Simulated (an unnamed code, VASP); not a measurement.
**AlP: VASP beside the unnamed code**

Wanted: the spread between two codes on one cell, functional and k mesh. The cell is taken from a series of VASP runs on this material, whose earlier steps may have relaxed, scaled or displaced it; both programs get it as it stands.

Main program and level: unnamed code; plane waves, with VASP 6.6.1 beside it; band structure at HSE06 and band structure at PBE0.

**1. The structure**

The structure is cubic, space group F-43m (No. 216). Conventional cell: a = 5.473 Å, b = 5.473 Å, c = 5.473 Å, α = 90.00°, β = 90.00°, γ = 90.00°. P has 4 Al at 2.37 Å nearest. Nearest to Al lie 4 P at 2.37 Å. Farther neighbours are not listed.

**2. VASP: band structure, HSE06**

The same path points are solved in both programs, so levels can be compared one by one.

Lines of VASP's logs that name or quote its potential files are left out.

The run reads the wave functions of an earlier VASP run, which isn't shown here.

INCAR

```
SYSTEM = AlP
PREC = Accurate
ENCUT = 350
EDIFF = 1E-06
NELM = 100
ISMEAR = 0
SIGMA = 0.03
LREAL = .FALSE.
ALGO = Normal
LHFCALC = .TRUE.
AEXX = 0.25
GGA = PE
HFSCREEN = 0.2
LASPH = .TRUE.
NBANDS = 10
PRECFOCK = Fast
LORBIT = 11
LWAVE = .FALSE.
LCHARG = .FALSE.
KPAR = 8
```

POSCAR

```
AlP
1.0
    0.0000000000      2.7364837130      2.7364837130
    2.7364837130      0.0000000000      2.7364837130
    2.7364837130      2.7364837130      0.0000000000
P Al
1 1
Direct
    0.2500000000      0.2500000000      0.2500000000
    0.0000000000      0.0000000000      0.0000000000
```

KPOINTS

```
Automatic mesh
0
Gamma
5 5 5
0 0 0
```

KPOINTS_OPT

```
Line mode
10
Line-mode
Reciprocal
  0.00000000   0.00000000   0.00000000 GAMMA
  0.50000000   0.00000000   0.50000000 X

  0.50000000   0.00000000   0.50000000 X
  0.50000000   0.25000000   0.75000000 W

  0.50000000   0.25000000   0.75000000 W
  0.37500000   0.37500000   0.75000000 K

  0.37500000   0.37500000   0.75000000 K
  0.00000000   0.00000000   0.00000000 GAMMA

  0.00000000   0.00000000   0.00000000 GAMMA
  0.50000000   0.50000000   0.50000000 L

  0.50000000   0.50000000   0.50000000 L
  0.62500000   0.25000000   0.62500000 U

  0.62500000   0.25000000   0.62500000 U
  0.50000000   0.25000000   0.75000000 W

  0.50000000   0.25000000   0.75000000 W
  0.50000000   0.50000000   0.50000000 L

  0.50000000   0.50000000   0.50000000 L
  0.37500000   0.37500000   0.75000000 K

  0.62500000   0.25000000   0.62500000 U
  0.50000000   0.00000000   0.50000000 X
```

The projector-augmented-wave data sets are P and Al (PBE family, release 64).

Command:

```bash
$ mpirun -np 8 vasp_std
```

Numbers of over 12 decimals in the logs are rounded to 6 here.

The program printed:

```text
[banner, memory and clock lines left out]
running    8 mpi-ranks, on    1 nodes
 distrk:  each k-point on    1 cores,    8 groups
 distr:  one band on    1 cores,    1 groups

 POSCAR found type information on POSCAR P Al
 POSCAR found :  2 types and       2 ions
|                                                                             |
|           W    W    AA    RRRRR   N    N  II  N    N   GGGG   !!!           |
|           W    W   A  A   R    R  NN   N  II  NN   N  G    G  !!!           |
|           W    W  A    A  R    R  N N  N  II  N N  N  G       !!!           |
|           W WW W  AAAAAA  RRRRR   N  N N  II  N  N N  G  GGG   !            |
|           WW  WW  A    A  R   R   N   NN  II  N   NN  G    G                |
|           W    W  A    A  R    R  N    N  II  N    N   GGGG   !!!           |
|                                                                             |
|     For optimal performance we recommend to set                             |
|       NCORE = 2 up to number-of-cores-per-socket                            |
|     NCORE specifies how many cores store one orbital (NPAR=cpu/NCORE).      |
|     This setting can greatly improve the performance of VASP for DFT.       |
|     The default, NCORE=1 might be grossly inefficient on modern             |
|     multi-core architectures or massively parallel machines. Do your        |
|     Unfortunately you need to use the default for GW and RPA                |
|     calculations (for HF NCORE is supported but not extensively tested      |
|     yet).                                                                   |
|                                                                             |

 LDA part: xc-table for (Slater+PW92), standard interpolation
 found WAVECAR, reading the header
 POSCAR, INCAR and KPOINTS ok, starting setup
 FFT: planning ... GRIDC
 FFT: planning ... GRID_SOFT
 FFT: planning ... GRID
 reading WAVECAR
 the WAVECAR file was read successfully
 initial charge from wavefunction
 entering main loop
       N       E                     dE             d eps       ncg     rms          rms(c)
DAV:   1    -0.120088349308E+02   -0.12009E+02   -0.10819E+00   256   0.594E+00    0.966E+00
DAV:   2    -0.120139393870E+02   -0.51045E-02   -0.12733E-02   230   0.735E-01    0.631E+00
DAV:   3    -0.120123167789E+02    0.16226E-02   -0.83489E-04   220   0.177E-01    0.376E+00
DAV:   4    -0.120117566771E+02    0.56010E-03   -0.26862E-04   226   0.888E-02    0.222E+00
DAV:   5    -0.120115700804E+02    0.18660E-03   -0.67200E-05   222   0.469E-02    0.129E+00
DAV:   6    -0.120115062309E+02    0.63849E-04   -0.17947E-05   222   0.272E-02    0.739E-01
DAV:   7    -0.120114849633E+02    0.21268E-04   -0.65472E-06   226   0.168E-02    0.420E-01
DAV:   8    -0.120114782252E+02    0.67381E-05   -0.25178E-06   210   0.104E-02    0.238E-01
DAV:   9    -0.120114761952E+02    0.20301E-05   -0.90349E-07   154   0.649E-03    0.137E-01
DAV:  10    -0.120114756595E+02    0.53567E-06   -0.41618E-07   100   0.450E-03
   1 F= -.12011476E+02 E0= -.12011476E+02  d E =-.394193E-11
 Start KPOINTS_OPT (optional k-point list driver)
k-point batch [1-10\100]
       N       E                     dE             ncg
DAV:   1     0.214365626694E+03   -0.10411E+04      200
DAV:   2    -0.464297444905E+01   -0.21901E+03      238
DAV:   3    -0.204493443280E+02   -0.15806E+02      270
DAV:   4    -0.206264952849E+02   -0.17715E+00      264
DAV:   5    -0.206284703111E+02   -0.19750E-02      250
DAV:   6    -0.206284922357E+02   -0.21925E-04      258
DAV:   7    -0.206284929782E+02   -0.74250E-06      258
[...]
k-point batch [91-100\100]
       N       E                     dE             ncg
DAV:   1     0.595010207680E+02   -0.25126E+04      216
DAV:   2    -0.906344905778E+02   -0.15014E+03      260
DAV:   3    -0.968256605100E+02   -0.61912E+01      282
DAV:   4    -0.969031731830E+02   -0.77513E-01      304
DAV:   5    -0.969037766639E+02   -0.60348E-03      308
DAV:   6    -0.969037795636E+02   -0.28997E-05      296
DAV:   7    -0.969037795810E+02   -0.17459E-07      272
```

From OUTCAR (step 2):

```text
ion  position               nearest neighbor table
   1  0.250  0.250  0.250-   2 2.37   2 2.37   2 2.37   2 2.37
   2  0.000  0.000  0.000-   1 2.37   1 2.37   1 2.37   1 2.37

  LATTYP: Found a face centered cubic cell.
 ALAT       =     5.4729674260

 Subroutine GETGRP returns: Found 24 space group operations
 (whereof 24 operations were pure point group operations)

The static configuration has the point symmetry T_d .

 Found     10 irreducible k-points:

   k-points           NKPTS =     10   k-points in BZ     NKDIM =    125   number of bands    NBANDS=     10

   dimension x,y,z NGX =    24 NGY =   24 NGZ =   24
   dimension x,y,z NGXF=    48 NGYF=   48 NGZF=   48

   ENCUT  =  350.0 eV  25.72 Ry    5.07 a.u.   5.90  5.90  5.90*2*pi/ulx,y,z

   NELECT =       8.0000    total number of electrons

 k-points in reciprocal lattice and weights: Automatic mesh
   0.00000000  0.00000000  0.00000000       0.008
   0.20000000  0.00000000  0.00000000       0.064
   0.40000000  0.00000000  0.00000000       0.064
   0.20000000  0.20000000  0.00000000       0.048
   0.40000000  0.20000000  0.00000000       0.192
  -0.40000000  0.20000000  0.00000000       0.192
  -0.20000000  0.20000000  0.00000000       0.096
   0.40000000  0.40000000  0.00000000       0.048
  -0.40000000  0.40000000  0.00000000       0.096
  -0.40000000  0.40000000  0.20000000       0.192

  exchange ACFDT corr.  =         0.00000000  see jH, gK, PRB 81, 115126

 average (electrostatic) potential at core
       1 -79.0837       2 -71.1921

 E-fermi :   4.1622

 k-point     1 :       0.0000    0.0000    0.0000
  band No.  band energies     occupation
      1      -8.6995      2.00000
      2       4.0333      2.00000
      3       4.0333      2.00000
      4       4.0333      2.00000
      5       8.2200      0.00000
      6       9.5345      0.00000
      7       9.5345      0.00000
      8       9.5345      0.00000
      9      14.0654      0.00000
    ...

 k-point     2 :       0.2000    0.0000    0.0000
  band No.  band energies     occupation
      1      -8.2254      2.00000
      2       1.4458      2.00000
      3       3.6842      2.00000
      4       3.6842      2.00000
      5       8.4262      0.00000
      6      10.1034      0.00000
      7      10.1034      0.00000
      8      11.2186      0.00000
      9      13.3275      0.00000
    ...

 k-point     3 :       0.4000    0.0000    0.0000
  band No.  band energies     occupation
      1      -7.1286      2.00000
      2      -1.5167      2.00000
      3       3.2553      2.00000
      4       3.2553      2.00000
      5       7.7723      0.00000
      6       9.9064      0.00000
      7       9.9064      0.00000
      8      13.3173      0.00000
      9      15.4043      0.00000
    ...

  energy-cutoff  :      350.00
  volume of cell :       40.98
      direct lattice vectors                 reciprocal lattice vectors
     0.000000000  2.736483713  2.736483713    -0.182716235  0.182716235  0.182716235
     2.736483713  0.000000000  2.736483713     0.182716235 -0.182716235  0.182716235
     2.736483713  2.736483713  0.000000000     0.182716235  0.182716235 -0.182716235

 POSITION                                       TOTAL-FORCE (eV/Angst)
 -----------------------------------------------------------------------------------
      1.36824      1.36824      1.36824         0.000000      0.000000      0.000000
      0.00000      0.00000      0.00000        -0.000000     -0.000000     -0.000000
 -----------------------------------------------------------------------------------
    total drift:                               -0.000003     -0.000003     -0.000003

  FREE ENERGIE OF THE ION-ELECTRON SYSTEM (eV)
  ---------------------------------------------------
  free  energy   TOTEN  =       -12.0114756595 eV

  energy  without entropy=      -12.0114756595  energy(sigma->0) =      -12.01147566

 total charge
# of ion       s       p       d       tot
------------------------------------------
    1        1.004   1.614   0.000   2.617
    2        0.448   0.400   0.000   0.847
--------------------------------------------------
tot          1.451   2.013   0.000   3.464

[... 3 further parts left out ...]
```

The k-mesh is coarse for exact exchange; levels may shift by about 0.1 eV on a finer one. The PAW data sets were made with PBE, which is usual practice but a small mismatch for other functionals.

**3. The unnamed code: band structure, HSE06**

The unnamed code runs on its default PAW (the set named soft_2) files.

The same cell, functional, mesh and smearing now go to the unnamed code, which takes its cutoff from its data sets.

input.yaml

```yaml
crystal:
  lattice:
    - [0.0, 2.736483713, 2.736483713]
    - [2.736483713, 0.0, 2.736483713]
    - [2.736483713, 2.736483713, 0.0]
  atoms:
    - { symbol: P, position: [0.25, 0.25, 0.25] }
    - { symbol: Al, position: [0.0, 0.0, 0.0] }
hamiltonian:
  xc: { exchange: pbe, correlation: pbe, exx: { coeff: 0.25, omega: 0.2 } }
  pseudopotentials: { kind: paw }
kpoints:
  mp_grid: { grid: [5, 5, 5] }
  band_path:
    path:
      - [0.0, 0.0, 0.0]
      - [0.5, 0.0, 0.5]
      - [0.5, 0.22222, 0.72222]
      - [0.40278, 0.34722, 0.75]
      - [0.125, 0.125, 0.25]
      - [0.27778, 0.27778, 0.27778]
      - [0.55556, 0.38889, 0.55556]
      - [0.58333, 0.25, 0.66667]
      - [0.5, 0.30556, 0.69444]
      - [0.48611, 0.48611, 0.52778]
      - [0.625, 0.25, 0.625]
      - [0.5, 0.0, 0.5]
    npoints: 1
scf:
  occupations: { method: gaussian, width: 0.03 }
  n_extra_bands: 7
output:
  forces: true
  stress: true
  eigenvalues: true
  write_density: true
  write_potential: true
  elf: true
  volumetric_format: npy
```

Command:

```bash
$ dft run input.yaml --threads 4 --pin off --max-ram 9216MiB --backend cpu --events-out ev --progress --plain --runs-dir out
```

The program printed:

```text
Warning: output.stress: scf.convergence.dr2_threshold = 1e-7 eV (the SCF's general default) is looser than the 2e-10 eV advised for a printed stress (1e-10 eV for each atom of the cell: 2). What an SCF threshold leaves in a stress goes as its square root, and in the free energy as the threshold itself, and one threshold admits the most on a small cell: [figures from the program's tests cut] Set scf.convergence.dr2_threshold to 2e-10 eV or tighter. The threshold is an SCF's pass mark: one that does not reach it within its budget of iterations ends unconverged, or closes short of it on a stop that the run arms, and scf.convergence.dr2_threshold's page says what that costs each kind of run
Warning: output.stress: scf.exx.energy_threshold = 1e-6 eV is looser than the 2e-8 eV advised for a stress under a hybrid functional (1e-8 eV for each atom of the cell: 2). Every SCF of the exchange loop can meet its threshold on dr2 while the loop round them stops early: no threshold on dr2 bounds what that leaves in the stress. Set scf.exx.energy_threshold to 2e-8 eV or tighter. The threshold is the loop's pass mark: a loop that does not reach it within its budget of cycles ends unconverged, and scf.exx.energy_threshold's page has the law
scf.n_extra_bands = 7 over 4 filled bands (N_el = 8.0): the run solves 11 bands
Engine: dft, aarch64-unknown-linux-gnu
Pseudopotentials: kind: paw
Pseudopotential: P, paw, valence charge 5, recommended cutoff 420 eV (normal), P.paw
Pseudopotential: Al, paw, valence charge 3, recommended cutoff 420 eV (normal), Al.paw
Functional definition: unnamed
  parameter a_1 = 0.25
  parameter omega_1 = 0.2/angstrom
  exchange = pbe_x + (-a_1)*pbe_x_sr(omega_1) + a_1*exact_x_sr(omega_1)
  correlation = pbe_c
Crystal: 2 atoms, lattice volume = 40.983 Å³
Basis set: ecut = 420 eV, 821 PW (Γ), exchange–correlation on 54×54×54 points (8 copies of the dense FFT grid, shifted against one another)
Bands: 11, of which v1, the nominal top of the filled ones, is band 4 counted from 1 (3 counted from 0)
Symmetry: 24 space group operations
Space group: F-43m (ITA 216), of the structure as read, at distance tolerance 3.4e-5 Å
k-points: 10 of 125 (time reversal used)
Non-local potential: P, projectors of the file, l = 0: 2, l = 1: 2, l = 2: 2
Non-local potential: Al, projectors of the file, l = 0: 2, l = 1: 2, l = 2: 1
PAW form: soft (Blöchl's): semilocal exchange-correlation on the pseudo side does not see the compensation charge
PAW frozen core: P, regenerated for the run's functional, and the local potential with it (the file was generated under x = pbe(κ = 0.804, μ = 0.219515), c = pbe(β = 0.066725))
PAW frozen core: Al, regenerated for the run's functional, and the local potential with it (the file was generated under x = pbe(κ = 0.804, μ = 0.219515), c = pbe(β = 0.066725))
PAW one-centre angular grid: P, 110 points (default); XC on 64 Gauss nodes
PAW one-centre angular grid: Al, 110 points (default); XC on 64 Gauss nodes
Initial density: superposition of atomic densities (neutral atoms: chi_scale 0, normalization atom), corrected by the library's trained network
Initial wavefunctions: pseudopotential atomic-orbital guess
Functional: x = pbe(κ = 0.804, μ = 0.219515), c = pbe(β = 0.066725), warm-up for x = pbe(κ = 0.804, μ = 0.219515) + 0.25 (exact − pbe) at short range (hse, ω = 0.2 Å⁻¹), c = pbe(β = 0.066725)
SCF iter   1: F=—  HF=-1294.406408 eV  |F-HF|=—  |Δ(HF+E_count)|=         —  Δρ=8.98e-4  dr2=5.10e-4  ethr=1.77e-3  ⟨swp⟩=9.4  Hψ=603  notcnv=0
preconditioner: auto → none  [insulator: Δε(μ)=1.816 eV  Ē_g=12.238 eV  σ=0.030 eV  W_gap=1.00  n_scr=8 (ndim 8)  ℏωp=16.4 eV  f_vac=0.000  D(μ)=0.00/eV (n_scr^D=0)]
iter 2 solved again at ethr=3.02e-7 eV; its pass at ethr=6.37e-6 eV (dr2=2.42e-5 eV) is discarded
SCF iter   2: F=-1294.406454 eV  HF=-1294.406415 eV  |F-HF|=3.90e-5  |Δ(HF+E_count)|=   7.05e-6  Δρ=2.96e-4  dr2=2.44e-5  ethr=3.02e-7  ⟨swp⟩=2.4  Hψ=431  notcnv=0  defer=2
SCF 1 stopped early in 2 iterations: F = -1294.406454 eV  dr2 = 2.44e-5
  greatest PAW one-centre occupation: 0.779 electrons in one spin orbital (limit 2), on the P atom at site 0 (counted from 0), in its partial waves of l = 0
Initial density: handed on by an earlier stage of this run
Initial wavefunctions: those handed on with the density
Functional: x = pbe(κ = 0.804, μ = 0.219515) + 0.25 (exact − pbe) at short range (hse, ω = 0.2 Å⁻¹), c = pbe(β = 0.066725)
Exchange kernel: α = 0.2500, screened, ω = 0.2000 Å⁻¹, Wigner–Seitz truncation, v(0) = 1124.6041 eV·Å³, q-mesh 5×5×5, nearest image of the exchange supercell L = 19.35 Å, pair-density grid 15×15×15, without the augmentation charges, whose exchange is taken in its separable form by FFT convolution over the k-point mesh (sized by the pseudopotential files, 24×24×24 at the most), smooth part of the exact exchange by density-matrix convolution
Frozen-core exchange: fock
SCF iter   1: F=—  HF=-1295.426616 eV  |F-HF|=—  |Δ(HF+E_count)|=         —  Δρ=2.43e-3  dr2=2.17e-3  ethr=3.05e-6  ⟨swp⟩=7.7  Hψ=574  notcnv=0
preconditioner: auto → none  [insulator: Δε(μ)=2.533 eV  Ē_g=13.819 eV  σ=0.030 eV  W_gap=1.00  n_scr=8 (ndim 8)  ℏωp=16.4 eV  f_vac=0.000  D(μ)=0.00/eV (n_scr^D=0)]
SCF iter   2: F=—  HF=-1295.425634 eV  |F-HF|=—  |Δ(HF+E_count)|=   9.82e-4  Δρ=1.13e-3  dr2=5.75e-4  ethr=3.05e-6  ⟨swp⟩=3.0  Hψ=187  notcnv=0
SCF iter   3: F=—  HF=-1295.427401 eV  |F-HF|=—  |Δ(HF+E_count)|=   1.77e-3  Δρ=4.14e-4  dr2=7.75e-5  ethr=3.05e-6  ⟨swp⟩=3.3  Hψ=193  notcnv=0  defer=1
SCF iter   4: F=—  HF=-1295.427377 eV  |F-HF|=—  |Δ(HF+E_count)|=   2.41e-5  Δρ=5.40e-5  dr2=4.47e-6  ethr=8.50e-7  ⟨swp⟩=2.2  Hψ=157  notcnv=0
SCF iter   5: F=-1295.427399 eV  HF=-1295.427400 eV  |F-HF|=7.12e-7  |Δ(HF+E_count)|=   2.25e-5  Δρ=5.61e-5  dr2=1.26e-6  ethr=1.24e-8  ⟨swp⟩=4.4  Hψ=318  notcnv=0  defer=1
SCF 2 stopped early in 5 iterations: F = -1295.427399 eV  dr2 = 1.26e-6
  greatest PAW one-centre occupation: 0.774 electrons in one spin orbital (limit 2), on the P atom at site 0 (counted from 0), in its partial waves of l = 0
hybrid outer 1: dexx = +2.165e-3 eV, tail = 3.32e-6 eV
Exchange kernel: α = 0.2500, screened, ω = 0.2000 Å⁻¹, Wigner–Seitz truncation, v(0) = 1124.6041 eV·Å³, q-mesh 5×5×5, nearest image of the exchange supercell L = 19.35 Å, pair-density grid 15×15×15, without the augmentation charges, whose exchange is taken in its separable form by FFT convolution over the k-point mesh (sized by the pseudopotential files, 24×24×24 at the most), smooth part of the exact exchange by density-matrix convolution
Frozen-core exchange: fock
SCF iter   1: F=—  HF=-1295.427412 eV  |F-HF|=—  |Δ(HF+E_count)|=         —  Δρ=1.40e-5  dr2=8.23e-8  ethr=2.07e-7  ⟨swp⟩=5.3  Hψ=312  notcnv=0
preconditioner: auto → none  [insulator: Δε(μ)=2.564 eV  Ē_g=13.825 eV  σ=0.030 eV  W_gap=1.00  n_scr=8 (ndim 8)  ℏωp=16.4 eV  f_vac=0.000  D(μ)=0.00/eV (n_scr^D=0)]
SCF iter   2: F=-1295.427412 eV  HF=-1295.427412 eV  |F-HF|=3.93e-11  |Δ(HF+E_count)|=   1.05e-8  Δρ=3.29e-6  dr2=3.67e-9  ethr=1.01e-9  ⟨swp⟩=3.0  Hψ=187  notcnv=0
SCF 3 converged in 2 iterations: F = -1295.427412 eV  dr2 = 3.67e-9
  Residual-converged pass: ⟨swp⟩=3.3  Hψ=193  notcnv=0  max |occ|·‖R‖ = 1.3e-6 eV (tolerance 2.4e-6 eV)  dr2=4.01e-9  dr2_onsite=1.74e-10  max |Δocc| = 0.0e0
hybrid outer 2: dexx = +1.662e-8 eV, tail = 7.92e-9 eV, Δε = 1.37e-3 eV (about 1.17e-4 eV left of the loop's levels)
NSCF: frozen V_eff on 12 k-points
hybrid SCF converged: 2 outer / 7 inner (+2 warm-up), last move |dexx| = 1.66e-8 eV, tail = 7.92e-9 eV
Stability not checked: this state was not tested for a lower state beside it, because the functional holds exact exchange (a hybrid, or Hartree-Fock), whose exchange loop this test does not read (fock_operator; see scf.lower_state_search)
Free energy (F): -1295.427412 eV
Frozen-core exchange: fock
Harris-Foulkes:  -1295.427412 eV  (|F-HF|=3.93e-11)
Internal energy: -1295.427412 eV  (E = F + TS)
E sigma→0 (E₀):  -1295.427412 eV
Fermi energy:    5.779831 eV
--- Per-component energies (eV) ---
  E_band       = -2.984091
  E_kinetic    = 93.907154
  E_local      = -82.276610  (includes V_loc(G=0)·N_el)
  E_nonlocal   = 43.783746
  E_hartree    = 25.264677
  E_xc         = -82.846463
  E_vxc        = -73.451189  (∫ρ·V_xc dr)
  E_exx        = -11.977688  (= α·E_x^exact, valence–valence)
  E_paw        = -1044.441684  (= ΣΔE_a)
  E_vpaw       = -11.521203  (= ΣTr[D̂ρ^β])
  E_aug_tail   = 0.000001  (compensation charges beyond the density's cutoff)
  E_ewald      = -236.719938
  E_core_change = -0.120604  (= ΣΔE_core)
  E_smearing   = -0.000000  (= −TS)
  E_closure    = -0.000002  (closes the sum)
  Σ components = -1295.427412   (vs F -1295.427412, Δ=0.00e0)
--- Forces (eV/Å), atoms counted from 1 ---
  atom   1  P     -0.00000000     0.00000000    -0.00000000
  atom   2  Al     0.00000000    -0.00000000     0.00000000
  max |Σ_I F_I| component: 2.31e-17 eV/Å
--- Stress (GPa, compression-positive) ---
        0.231283       0.000000       0.000000
        0.000000       0.231283       0.000000
       -0.000000       0.000000       0.231283
  P = ⅓ Tr σ = 0.2313 GPa (2.313 kbar)
--- Band table (eV; the first three rows and the last of 10) ---
  k-point 0: bands = [-8.2109, 4.4981, 4.4981, 4.4981, 8.7090, 10.0149, 10.0149, 10.0149, ... 3 higher]
  k-point 1: bands = [-7.7378, 1.9216, 4.1521, 4.1521, 8.9113, 10.5770, 10.5770, 11.6931, ... 3 higher]
  k-point 2: bands = [-6.6439, -1.0340, 3.7263, 3.7263, 8.2569, 10.3675, 10.3675, 13.7762, ... 3 higher]
  k-point 9: bands = [-5.8527, -0.7674, 1.1472, 2.1619, 9.3375, 10.5899, 11.2040, 14.3069, ... 3 higher]
```

Run time: 21 s. Hardware: 4 threads of Arm Neoverse V1, shared host; peak memory 0.62 GiB; 67 s of CPU time.

The column dr2 measures how far the density is from self-consistency, as an energy; F and HF (Harris–Foulkes) agree once it is small.

(Part 1 of 2 ends here.)

[Lines on the potential files, build, host, timing and source positions are cut from VASP's logs without a mark.]

[Logs are printed without paths, hosts, clocks, repeated set-up lines and the standing remarks that a program may print on its own settings, such as how far it seeks lower states.]

[Hosts, paths, dates, database ids (printed as entryN), source tags and the programs' standing remarks are cut or masked in the printed files.]
